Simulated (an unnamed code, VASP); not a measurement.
# TlI: VASP beside the unnamed code

Aim: how closely do two programs agree when they are given the same cell, functional and k mesh?

Calculated with the unnamed code; plane waves, with VASP 6.6.1 beside it; single point at LDA.

The database entry behind the starting cell is an old determination (1936), so it need not match the best structure at ambient conditions.

## 1. Starting point

Symmetry: Cmcm, No. 63, orthorhombic system. Conventional cell: a = 4.570 Å, b = 12.920 Å, c = 5.240 Å, α = 90.00°, β = 90.00°, γ = 90.00°. Nearest to Tl lie 5 I at 3.35 to 3.49 Å. I has 5 Tl at 3.35 to 3.49 Å nearest. Farther neighbours and most contacts between anions are not listed.

## 2. The unnamed code: single point, LDA

The unnamed code runs on its default PAW (the set named soft_2) files.

A single point gives forces, pressure and levels at one fixed geometry, so differences don't come from the geometry; what else differs is listed under the comparison.

Contents of input.yaml:

```yaml
crystal:
  lattice:
    - [2.285, -6.46, 0.0]
    - [2.285, 6.46, 0.0]
    - [0.0, 0.0, 5.24]
  atoms:
    - { symbol: Tl, position: [0.392, 0.608, 0.75] }
    - { symbol: Tl, position: [0.608, 0.392, 0.25] }
    - { symbol: I, position: [0.133, 0.867, 0.75] }
    - { symbol: I, position: [0.867, 0.133, 0.25] }
hamiltonian:
  xc: lda
  pseudopotentials: { kind: paw }
kpoints:
  mp_grid: { grid: [5, 5, 4] }
scf:
  occupations: { method: gaussian, width: 0.01 }
  n_extra_bands: 5
output:
  forces: true
  stress: true
  eigenvalues: true
```

Run with:

```sh
> dft run input.yaml --threads 2 --pin off --max-ram 4608MiB --backend cpu --events-out ev --progress --plain --runs-dir out
```

Numbers of over 12 decimals in the logs are rounded to 6 here.

The log of the run:

```text
scf.n_extra_bands = 5 over 30 filled bands (N_el = 60.0): the run solves 35 bands
Engine: dft, x86_64-unknown-linux-gnu
Pseudopotentials: kind: paw
Pseudopotential: Tl, paw, valence charge 13, recommended cutoff 420 eV (normal), Tl.paw
Pseudopotential: I, paw, valence charge 17, recommended cutoff 420 eV (normal), I.paw
Functional definition: SPW92
  exchange = slater_x
  correlation = pw_c
Crystal: 4 atoms, lattice volume = 154.696 Å³
Basis set: ecut = 420 eV, 3043 PW (Γ)
Bands: 35, of which v1, the nominal top of the filled ones, is band 30 counted from 1 (29 counted from 0)
Symmetry: 8 space group operations
Space group: Cmcm (ITA 63), of the structure as read, at distance tolerance 5.4e-5 Å
k-points: 27 of 100
Non-local potential: Tl, projectors of the file, l = 0: 2, l = 1: 2, l = 2: 2, l = 3: 1
Non-local potential: I, projectors of the file, l = 0: 2, l = 1: 2, l = 2: 2, l = 3: 2
PAW form: soft (Blöchl's): semilocal exchange-correlation on the pseudo side does not see the compensation charge
PAW frozen core: Tl, regenerated for the run's functional, and the local potential with it (the file was generated under x = pbe(κ = 0.804, μ = 0.219515), c = pbe(β = 0.066725))
PAW frozen core: I, regenerated for the run's functional, and the local potential with it (the file was generated under x = pbe(κ = 0.804, μ = 0.219515), c = pbe(β = 0.066725))
PAW one-centre angular grid: Tl, 590 points (default); XC on 64 Gauss nodes
PAW one-centre angular grid: I, 590 points (default); XC on 64 Gauss nodes
Initial density: superposition of atomic densities (neutral atoms: chi_scale 0, normalization atom), corrected by the library's trained network
Initial wavefunctions: pseudopotential atomic-orbital guess
Functional: x = slater, c = lda
SCF iter   1: F=—  HF=-37007.026781 eV  |F-HF|=—  |Δ(HF+E_count)|=         —  Δρ=4.16e-3  dr2=2.39e-2  ethr=1.77e-3  ⟨swp⟩=9.0  Hψ=4213  notcnv=0
preconditioner: auto → Resta (q_TF=auto, 2.330 Å⁻¹)  ε∞=4.0  [insulator: Δε(μ)=1.884 eV  Ē_g=10.985 eV  σ=0.010 eV  W_gap=1.00  n_scr=30 (ndim 8)  ℏωp=18.9 eV  f_vac=0.037  D(μ)=0.00/eV (n_scr^D=0)  ε∞_Penn≈4.0]
SCF iter   2: F=—  HF=-37007.017234 eV  |F-HF|=—  |Δ(HF+E_count)|=   9.55e-3  Δρ=2.09e-3  dr2=5.86e-3  ethr=3.99e-5  ⟨swp⟩=2.3  Hψ=1765  notcnv=0  defer=27
SCF iter   3: F=—  HF=-37007.015816 eV  |F-HF|=—  |Δ(HF+E_count)|=   1.42e-3  Δρ=4.17e-4  dr2=2.72e-4  ethr=9.76e-6  ⟨swp⟩=3.0  Hψ=1669  notcnv=0  defer=27
SCF iter   4: F=—  HF=-37007.015741 eV  |F-HF|=—  |Δ(HF+E_count)|=   7.45e-5  Δρ=1.27e-4  dr2=3.88e-5  ethr=4.53e-7  ⟨swp⟩=2.0  Hψ=1728  notcnv=0  defer=27
SCF iter   5: F=—  HF=-37007.015733 eV  |F-HF|=—  |Δ(HF+E_count)|=   8.46e-6  Δρ=3.04e-5  dr2=1.24e-6  ethr=6.47e-8  ⟨swp⟩=2.0  Hψ=1207  notcnv=0  defer=27
SCF iter   6: F=-37007.015733 eV  HF=-37007.015733 eV  |F-HF|=4.85e-9  |Δ(HF+E_count)|=   5.21e-7  Δρ=6.21e-6  dr2=8.18e-8  ethr=1.67e-10  ⟨swp⟩=8.9  Hψ=4829  notcnv=0
SCF 1 converged in 6 iterations: F = -37007.015733 eV  dr2 = 8.18e-8
  greatest PAW one-centre occupation: 1.000 electrons in one spin orbital (limit 2), on the I atom at site 3 (counted from 0), in its partial waves of l = 2
SCF converged after 6 iterations
Free energy (F): -37007.015733 eV
Harris-Foulkes:  -37007.015733 eV  (|F-HF|=4.85e-9)
Internal energy: -37007.015733 eV  (E = F + TS)
E sigma→0 (E₀):  -37007.015733 eV
Fermi energy:    6.288895 eV
--- Per-component energies (eV) ---
  E_band       = -835.655316
  E_kinetic    = 1041.276781
  E_local      = -6009.334640  (includes V_loc(G=0)·N_el)
  E_nonlocal   = 472.140146
  E_hartree    = 2792.582662
  E_xc         = -711.811075
  E_vxc        = -542.206653  (∫ρ·V_xc dr)
  E_paw        = -29052.007233  (= ΣΔE_a)
  E_vpaw       = -1382.691104  (= ΣTr[D̂ρ^β])
  E_aug_tail   = 0.000192  (compensation charges beyond the density's cutoff)
  E_ewald      = -5541.141874
  E_core_change = 1.279308  (= ΣΔE_core)
  E_smearing   = -0.000000  (= −TS)
  E_closure    = -0.000000  (closes the sum)
  Σ components = -37007.015733   (vs F -37007.015733, Δ=0.00e0)
--- Forces (eV/Å), atoms counted from 1 ---
  atom   1  Tl     0.00000000     0.05261090     0.00000000
  atom   2  Tl    -0.00000000    -0.05261090    -0.00000000
  atom   3  I     -0.00000000    -0.03356752    -0.00000000
  atom   4  I      0.00000000     0.03356752     0.00000000
  max |Σ_I F_I| component: 0.00e0 eV/Å
--- Stress (GPa, compression-positive) ---
       -1.746538      -0.000000       0.000000
       -0.000000      -2.021682      -0.000000
        0.000000      -0.000000      -2.072253
  P = ⅓ Tr σ = -1.9468 GPa (-19.468 kbar)
--- Band table (eV; the first three rows and the last of 27) ---
  k-point 0: bands = [... 26 lower, 4.1862, 4.2165, 4.2294, 4.6110, 9.7703, 10.1852, 10.3413, 10.4296, ... 1 higher]
  k-point 1: bands = [... 26 lower, 4.3838, 4.4003, 4.5166, 4.7487, 8.8001, 9.4914, 9.6551, 9.9703, ... 1 higher]
  k-point 2: bands = [... 26 lower, 4.5848, 4.5848, 5.3245, 5.3245, 8.1391, 8.1391, 9.1685, 9.1685, ... 1 higher]
  k-point 26: bands = [... 26 lower, 4.5180, 4.5180, 5.2828, 5.2828, 7.5705, 7.5705, 9.5560, 9.5560, ... 1 higher]
```

The job ended after 4.2 s (2 threads of Intel Xeon Platinum 8488C (Sapphire Rapids), shared host; peak memory 0.49 GiB; 7.9 s of CPU time).

The run ends at a pressure of -1.95 GPa, with forces up to 0.053 eV/Å.

## 3. VASP: single point, LDA

The same cell, functional (in two slightly different forms), mesh and smearing now go to VASP, with its own data sets and cutoff.

Lines of VASP's logs that name or quote its potential files are left out.

Contents of INCAR:

```
SYSTEM = TlI
PREC = Accurate
ENCUT = 400
EDIFF = 1E-07
NELM = 100
ISMEAR = 0
SIGMA = 0.01
LREAL = .FALSE.
ALGO = Normal
GGA = CA
NBANDS = 26
LORBIT = 11
LWAVE = .FALSE.
LCHARG = .FALSE.
KPAR = 2
```

Contents of POSCAR:

```
TlI
1.0
    2.2850000000     -6.4600000000      0.0000000000
    2.2850000000      6.4600000000      0.0000000000
    0.0000000000      0.0000000000      5.2400000000
Tl I
2 2
Direct
    0.3920000000      0.6080000000      0.7500000000
    0.6080000000      0.3920000000      0.2500000000
    0.1330000000      0.8670000000      0.7500000000
    0.8670000000      0.1330000000      0.2500000000
```

Contents of KPOINTS:

```
Automatic mesh
0
Gamma
5 5 4
0 0 0
```

The projector-augmented-wave data sets are Tl_d and I (PBE family, release 64).

Run with:

```sh
> mpirun -np 2 vasp_std
```

The log of the run:

```text
[banner, memory and clock lines left out]
running    2 mpi-ranks, on    1 nodes
 distrk:  each k-point on    1 cores,    2 groups
 distr:  one band on    1 cores,    1 groups

 POSCAR found type information on POSCAR TlI
 POSCAR found :  2 types and       4 ions
|                                                                             |
|               ----> ADVICE to this user running VASP <----                  |
|                                                                             |
|     You enforced a specific xc type in the INCAR file but a different       |
|     [... a line on the potential file left out ...]
|     I HOPE YOU KNOW WHAT YOU ARE DOING!                                     |
|                                                                             |

 LDA part: xc-table for (Slater(with rela. corr.)+CA(PZ))
 , standard interpolation
 POSCAR, INCAR and KPOINTS ok, starting setup
 FFT: planning ... GRIDC
 FFT: planning ... GRID_SOFT
 FFT: planning ... GRID
 WAVECAR not read
 entering main loop
       N       E                     dE             d eps       ncg     rms          rms(c)
DAV:   1     0.185880809097E+03    0.18588E+03   -0.16288E+04  1428   0.108E+03
DAV:   2    -0.278417790047E+01   -0.18866E+03   -0.18492E+03  1702   0.230E+02
DAV:   3    -0.122009059265E+02   -0.94167E+01   -0.93690E+01  1542   0.453E+01
DAV:   4    -0.123648542806E+02   -0.16395E+00   -0.16389E+00  1840   0.658E+00
DAV:   5    -0.123665483678E+02   -0.16941E-02   -0.16941E-02  1562   0.696E-01    0.336E+00
DAV:   6    -0.121414362599E+02    0.22511E+00   -0.40713E-01  1486   0.349E+00    0.228E+00
DAV:   7    -0.121195074542E+02    0.21929E-01   -0.20073E-01  1536   0.204E+00    0.108E+00
DAV:   8    -0.121193870782E+02    0.12038E-03   -0.29770E-02  1430   0.984E-01    0.241E-01
DAV:   9    -0.121187793382E+02    0.60774E-03   -0.54730E-03  1482   0.473E-01    0.106E-01
DAV:  10    -0.121186740305E+02    0.10531E-03   -0.81327E-04  1452   0.177E-01    0.270E-02
DAV:  11    -0.121186844649E+02   -0.10434E-04   -0.81868E-05  1574   0.434E-02    0.272E-02
DAV:  12    -0.121186837219E+02    0.74305E-06   -0.68357E-06  1712   0.104E-02    0.960E-03
DAV:  13    -0.121186841794E+02   -0.45756E-06   -0.10440E-06  1450   0.689E-03    0.506E-03
DAV:  14    -0.121186840580E+02    0.12138E-06   -0.25163E-07  1002   0.303E-03    0.185E-03
DAV:  15    -0.121186840580E+02    0.31832E-10   -0.94236E-08   714   0.142E-03
   1 F= -.12118684E+02 E0= -.12118684E+02  d E =-.101048E-35
```

OUTCAR, selected parts (step 3):

```text
ion  position               nearest neighbor table
   1  0.392  0.608  0.750-   3 3.35   4 3.49   4 3.49   4 3.49   4 3.49   2 3.83   2 3.83
   2  0.608  0.392  0.250-   4 3.35   3 3.49   3 3.49   3 3.49   3 3.49   1 3.83   1 3.83
   3  0.133  0.867  0.750-   1 3.35   2 3.49   2 3.49   2 3.49   2 3.49
   4  0.867  0.133  0.250-   2 3.35   1 3.49   1 3.49   1 3.49   1 3.49

  LATTYP: Found a base centered orthorhombic cell.
 ALAT       =     4.5700000000
 B/A-ratio  =     2.8271334792
 C/A-ratio  =     1.1466083151

 Subroutine GETGRP returns: Found  8 space group operations
 (whereof  4 operations were pure point group operations)

The static configuration has the point symmetry C_2h.
 The point group associated with its full space group is D_2h.

 Found     27 irreducible k-points:

   k-points           NKPTS =     27   k-points in BZ     NKDIM =     27   number of bands    NBANDS=     26

   dimension x,y,z NGX =    48 NGY =   48 NGZ =   36
   dimension x,y,z NGXF=    96 NGYF=   96 NGZF=   72

   ENCUT  =  400.0 eV  29.40 Ry    5.42 a.u.  11.17 11.17  8.55*2*pi/ulx,y,z

   NELECT =      40.0000    total number of electrons

 k-points in reciprocal lattice and weights: Automatic mesh
   0.00000000  0.00000000  0.00000000       0.010
   0.20000000 -0.00000000  0.00000000       0.040
   0.40000000  0.00000000  0.00000000       0.040
   0.20000000  0.20000000  0.00000000       0.020
   0.40000000  0.20000000  0.00000000       0.040
  -0.40000000  0.20000000  0.00000000       0.040
  -0.20000000  0.20000000  0.00000000       0.020
   0.40000000  0.40000000  0.00000000       0.020
  -0.40000000  0.40000000  0.00000000       0.020
[...]
0.40000000  0.40000000  0.50000000       0.020
  -0.40000000  0.40000000  0.50000000       0.020

 average (electrostatic) potential at core
       1 -85.3861       2 -85.3861       3 -91.8402       4 -91.8402

 E-fermi :   2.7509

 k-point     1 :       0.0000    0.0000    0.0000
  band No.  band energies     occupation
    ...
     16       0.3251      2.00000
     17       1.5069      2.00000
     18       1.5372      2.00000
     19       1.5503      2.00000
     20       1.9357      2.00000
     21       7.0937      0.00000
     22       7.5134      0.00000
     23       7.6624      0.00000
     24       7.7376      0.00000
     25       8.2235      0.00000
    ...

 k-point     2 :       0.2000   -0.0000    0.0000
  band No.  band energies     occupation
    ...
     16       0.5972      2.00000
     17       1.4695      2.00000
     18       1.6166      2.00000
     19       1.7554      2.00000
     20       2.1661      2.00000
     21       5.7960      0.00000
     22       6.5791      0.00000
     23       6.6988      0.00000
     24       7.6001      0.00000
     25       7.7443      0.00000
    ...

 k-point     3 :       0.4000    0.0000    0.0000
  band No.  band energies     occupation
    ...
     16       1.2080      2.00000
     17       1.6402      2.00000
     18       1.7375      2.00000
     19       1.7588      2.00000
     20       2.4567      2.00000
     21       5.0462      0.00000
     22       5.2358      0.00000
     23       5.3032      0.00000
     24       6.1872      0.00000
     25       6.7166      0.00000
    ...

  Total       -1.6519792     -1.9253180     -1.9693166      0.0000000     -0.0000000      0.0000000
  in kB      -17.1094143    -19.9403621    -20.3960529      0.0000000     -0.0000000      0.0000000
  external PRESSURE =     -19.1486098 kB  Pullay stress =       0.0000000 kB

  energy-cutoff  :      400.00
  volume of cell :      154.70
      direct lattice vectors                 reciprocal lattice vectors
     2.285000000 -6.460000000  0.000000000     0.218818381 -0.077399381  0.000000000
     2.285000000  6.460000000  0.000000000     0.218818381  0.077399381  0.000000000
     0.000000000  0.000000000  5.240000000     0.000000000  0.000000000  0.190839695

 POSITION                                       TOTAL-FORCE (eV/Angst)
 -----------------------------------------------------------------------------------
      2.28500      1.39536      3.93000         0.000000      0.045594     -0.000000
      2.28500     -1.39536      1.31000         0.000000     -0.045594     -0.000000
      2.28500      4.74164      3.93000         0.000000     -0.032558      0.000000
      2.28500     -4.74164      1.31000         0.000000      0.032558     -0.000000
 -----------------------------------------------------------------------------------
    total drift:                               -0.000000     -0.000000     -0.000000

  FREE ENERGIE OF THE ION-ELECTRON SYSTEM (eV)
  ---------------------------------------------------
  free  energy   TOTEN  =       -12.1186840580 eV

  energy  without entropy=      -12.1186840580  energy(sigma->0) =      -12.11868406

 total charge
# of ion       s       p       d       tot
------------------------------------------
    1        1.279   0.175   9.658  11.113
    2        1.279   0.175   9.658  11.113
    3        1.514   2.743   0.009   4.265
    4        1.514   2.743   0.009   4.265
--------------------------------------------------
tot          5.586   5.836  19.334  30.756

[... 3 further parts left out ...]
```

The run ends at a pressure of -1.91 GPa, with forces up to 0.046 eV/Å.

## 4. Comparison

Known differences besides the potentials themselves: the two LDA forms differ slightly; the data sets hold 60 valence electrons in the unnamed code (default PAW (the set named soft_2) files) and 40 in VASP; the cutoff is 420 eV in the unnamed code and 400 eV in VASP; the unnamed code makes its cores anew for this functional, VASP keeps those of its PBE data sets; VASP's log shows a relativistic correction to its local exchange, the unnamed code's none. Total energies have different zeros and are not compared.

Compared:

| quantity | unnamed code | VASP | difference |
| --- | --- | --- | --- |
| pressure (GPa) | -1.95 | -1.91 | -0.03 |
| gap on the k mesh (eV) | 1.929 | 1.909 | +0.020 |

Forces (eV/Å; atoms numbered as in POSCAR):

| atom | unnamed code x, y, z | VASP x, y, z |
| --- | --- | --- |
| Tl1 | 0.000, 0.053, 0.000 | 0.000, 0.046, 0.000 |
| Tl2 | 0.000, -0.053, 0.000 | 0.000, -0.046, 0.000 |
| I3 | 0.000, -0.034, 0.000 | 0.000, -0.033, 0.000 |
| I4 | 0.000, 0.034, 0.000 | 0.000, 0.033, 0.000 |

The forces differ by 2.9 meV/Å r.m.s., which is 12.6 % of the r.m.s. force of 0.02 eV/Å (both taken over all components). A gap on the mesh is an upper bound, since the band edges may lie between its points; neither run holds spin-orbit coupling, which can move the band edges of a compound of Tl. The unnamed code's pressure holds a Pulay correction of 0.03 GPa; VASP's holds none.

## 5. Other set-ups

Further runs change the set-up of one program: the unnamed code's method, potentials or start, or VASP's data sets, cutoff or form of LDA. The table gives the unnamed code less VASP for each quantity, since a change that brings one quantity closer may part another.

| run | r.m.s. force difference (meV/Å) | pressure (GPa) | gap on the k mesh (eV) |
| --- | --- | --- | --- |
| as above | 2.9 | -0.032 | 0.020 |
| unnamed code's all-electron LAPW method | 2.8 | -0.027 | 0.018 |

The further unnamed-code run took 14 s on 2 threads of Intel Xeon Platinum 8488C (Sapphire Rapids), shared host.

## 6. Results

| Quantity | Value |
| --- | --- |
| difference in gap on the k mesh (single point, LDA) | 0.020 eV |

The difference in gap on the k mesh is 0.020 eV (single point, LDA), within the 0.08 eV picked in this series as the mark of a large difference. For single point, LDA, no further run moves any of the tabulated differences by more than a quarter of its size. Such differences can come from data sets, numerical settings and the points named under the comparisons, not from the functional's error against experiment.

[Lines on the potential files, build, host, timing and source positions are cut from VASP's logs without a mark.]

[Logs are printed without paths, hosts, clocks, repeated set-up lines and the standing remarks that a program may print on its own settings, such as how far it seeks lower states.]

[Hosts, paths, dates, database ids (printed as entryN), source tags and the programs' standing remarks are cut or masked in the printed files.]
